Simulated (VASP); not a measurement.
# BePd: relaxation with set parts of the cell free, by free to move

BePd, P1 (no. 1), 2 atoms in the cell. AM05, constrained relaxation; PAW potentials Pd, Be (PBE set).

| Free to move | Volume (Å³/atom) | Pressure in a fresh run at the final cell (GPa) | Pressure printed at the end of the relaxation (GPa) | Ionic steps, all stages | Electronic steps, all stages | Time (s) |
|---|---|---|---|---|---|---|
| atoms | 11.310 | -6.92 | -6.92 | 6 | 50 | 21 |
| atoms, shape and volume | 10.885 | 0.09 | 0.10 | 17 | 116 | 47 |
| atoms and shape at fixed volume | 11.310 | -6.75 | -6.75 | 13 | 84 | 35 |
| atoms and volume | 10.879 | -0.04 | -0.04 | 11 | 76 | 31 |
| atoms and the z components of the lattice | 10.985 | -1.53 | -1.53 | 10 | 70 | 27 |
| atoms and the x and y components of the lattice | 10.846 | 0.69 | 0.69 | 11 | 72 | 27 |
| atoms and the y and z components of the lattice | 10.841 | 0.77 | 0.77 | 12 | 77 | 30 |

Limits: the start was distorted on purpose (random strain, atoms moved at random), so the space group given is the start's and not the crystal's.

## Input of the first row

INCAR.step1:
```
ALGO = Normal
EDIFF = 1E-6
EDIFFG = -0.01
ENCUT = 350
GGA = AM
IBRION = 2
ISIF = 2
ISMEAR = 1
ISYM = 0
KPAR = 4
LASPH = True
LCHARG = False
LREAL = False
LWAVE = False
NELM = 100
NSW = 60
POTIM = 0.5
PREC = Accurate
SIGMA = 0.1
```

INCAR.step3, as INCAR.step1 but for:
```
- EDIFFG = -0.01
- IBRION = 2
- NSW = 60
- POTIM = 0.5
+ NSW = 0
```

KPOINTS:
```
k-points
0
Gamma
  8 8 8
```

POSCAR.step1:
```
BePd
1.0
    2.8227210000     -0.0067730000     -0.0029050000
   -0.0067730000      2.8384680000      0.0144520000
   -0.0029050000      0.0144520000      2.8232550000
Pd Be
1 1
Direct
    0.5135360000      0.4993130000      0.4990480000
   -0.0135360000      0.0006870000      0.0009520000
```

POSCAR.step3:
```
BePd
1.0
    2.8227210000     -0.0067730000     -0.0029050000
   -0.0067730000      2.8384680000      0.0144520000
   -0.0029050000      0.0144520000      2.8232550000
Pd Be
1 1
Direct
    0.5000604151      0.4996852433      0.4998684842
    0.9999395849      0.0003147567      0.0001315158
```

Commands (each step's output is kept before the next begins):
```
cat potpaw_PBE.64/Pd/POTCAR potpaw_PBE.64/Be/POTCAR > POTCAR
cp INCAR.step1 INCAR
cp POSCAR.step1 POSCAR
mpirun -np 4 vasp_std > vasp.out
cp CONTCAR POSCAR
mpirun -np 4 vasp_std > vasp.out
cp CONTCAR POSCAR
cp INCAR.step3 INCAR
cp POSCAR.step3 POSCAR
mpirun -np 4 vasp_std > vasp.out
```

Changes of the last row against the first:
```
- ISIF = 2
+ ISIF = 3
+ LATTICE_CONSTRAINTS = .FALSE. .TRUE. .TRUE.
```

VASP 6.6.1 took 21 s on 4 cores (Intel Xeon 6975P-C (Granite Rapids)), a shared host.
